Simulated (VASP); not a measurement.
La3InN: equation of state with PBE

La3InN:

```xyz
5
Lattice="5.1275 0.0000 0.0000 0.0000 5.1275 0.0000 0.0000 0.0000 5.1275" Properties=species:S:1:pos:R:3 pbc="T T T"
La    2.5638    0.0000    2.5638
La    0.0000    2.5638    2.5638
La    2.5638    2.5638    0.0000
In    0.0000    0.0000    0.0000
N     2.5638    2.5638    2.5638
```

- Program: VASP 6.6.1
- Task: equation of state
- Functional: PBE
- Potentials or basis: VASP PAW PBE potentials, release 64 (La, In_d, N)
- Cutoff: 520 eV
- k mesh: 5 × 5 × 5
- Occupations: fermi-dirac, width 0.05 eV
- Spin: no spin polarisation

The equilibrium volume is 27.20 Å³/atom and the bulk modulus is 65 GPa. The pressure derivative of the bulk modulus is 3.7.

Energy against volume, from the lowest point:
```tsv
volume (Å³/atom)	energy (meV/atom)
25.344	28.46
25.883	13.65
26.422	4.34
26.962	0.00
27.501	0.21
28.040	4.57
28.579	12.70
```

All runs of the series together: 5.7 min on 1 thread of AMD EPYC 9R45 (Zen 5), with other jobs on the host.

The run has no spin-orbit coupling, so splittings on La are missing. PBE usually gives volumes a little too large and moduli too small.
